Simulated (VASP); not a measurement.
BaSr under changes of volume

One of the cells (61.374 Å³/atom); the others are scaled copies at fixed shape and fractional positions:

```
Ba Sr
1.0
     2.52522   -3.48867    0.00000
     2.52522    3.48867    0.00000
     0.00000    0.00000    6.96666
Ba Sr
1 1
Direct
  0.00000 0.00000 0.00000
  0.50000 0.50000 0.50000
```

The cell comes from a database or a generator and needn't be the stable form of this composition.

```yaml
Program: VASP 6.6.1
Functional: PBE
Potentials_or_basis: VASP PAW PBE potentials, release 64 (Ba_sv, Sr_sv)
Cutoff: 520 eV
k_mesh: 7 × 7 × 4
Occupations: fermi-dirac, width 0.05 eV
Spin: no spin polarisation
```

```tsv
volume (Å³/atom)	energy over the lowest point (meV/atom)	pressure (GPa)
56.560	?	?
57.764	0.25	0.1
58.967	0.00	-0.1
61.374	4.13	-0.5
62.577	8.26	-0.6
63.781	13.61	-0.8
```

Problem. What does the run at 56.560 Å³/atom give?

Solution. Energy over the lowest point 2.23 meV/atom; pressure 0.4 GPa.

Worked out: A Birch-Murnaghan fit of order 3 (a polynomial in V^(-2/3)) to the other rows has its minimum at 58.54 Å³/atom with B0 = V·E''(V) = 10.6 GPa and B' = 3.3 at fixed shape and positions, which overstates the stiffness. It gives 2.24 meV/atom at 56.560 Å³/atom, against the run's 2.23, and -dE/dV = 0.4 GPa, against 0.4.

Energies are extrapolated to zero smearing.

Cost: 6 timed runs behind this (PBE equation of state; inputs of 2 atoms) took 54 to 94 s of wall time each (median 71 s), on one MPI rank of Intel Xeon Platinum 8488C (Sapphire Rapids). Launch command: `mpirun -np 1 vasp_std > vasp.out`. The hosts were shared with other jobs, which can slow a run.
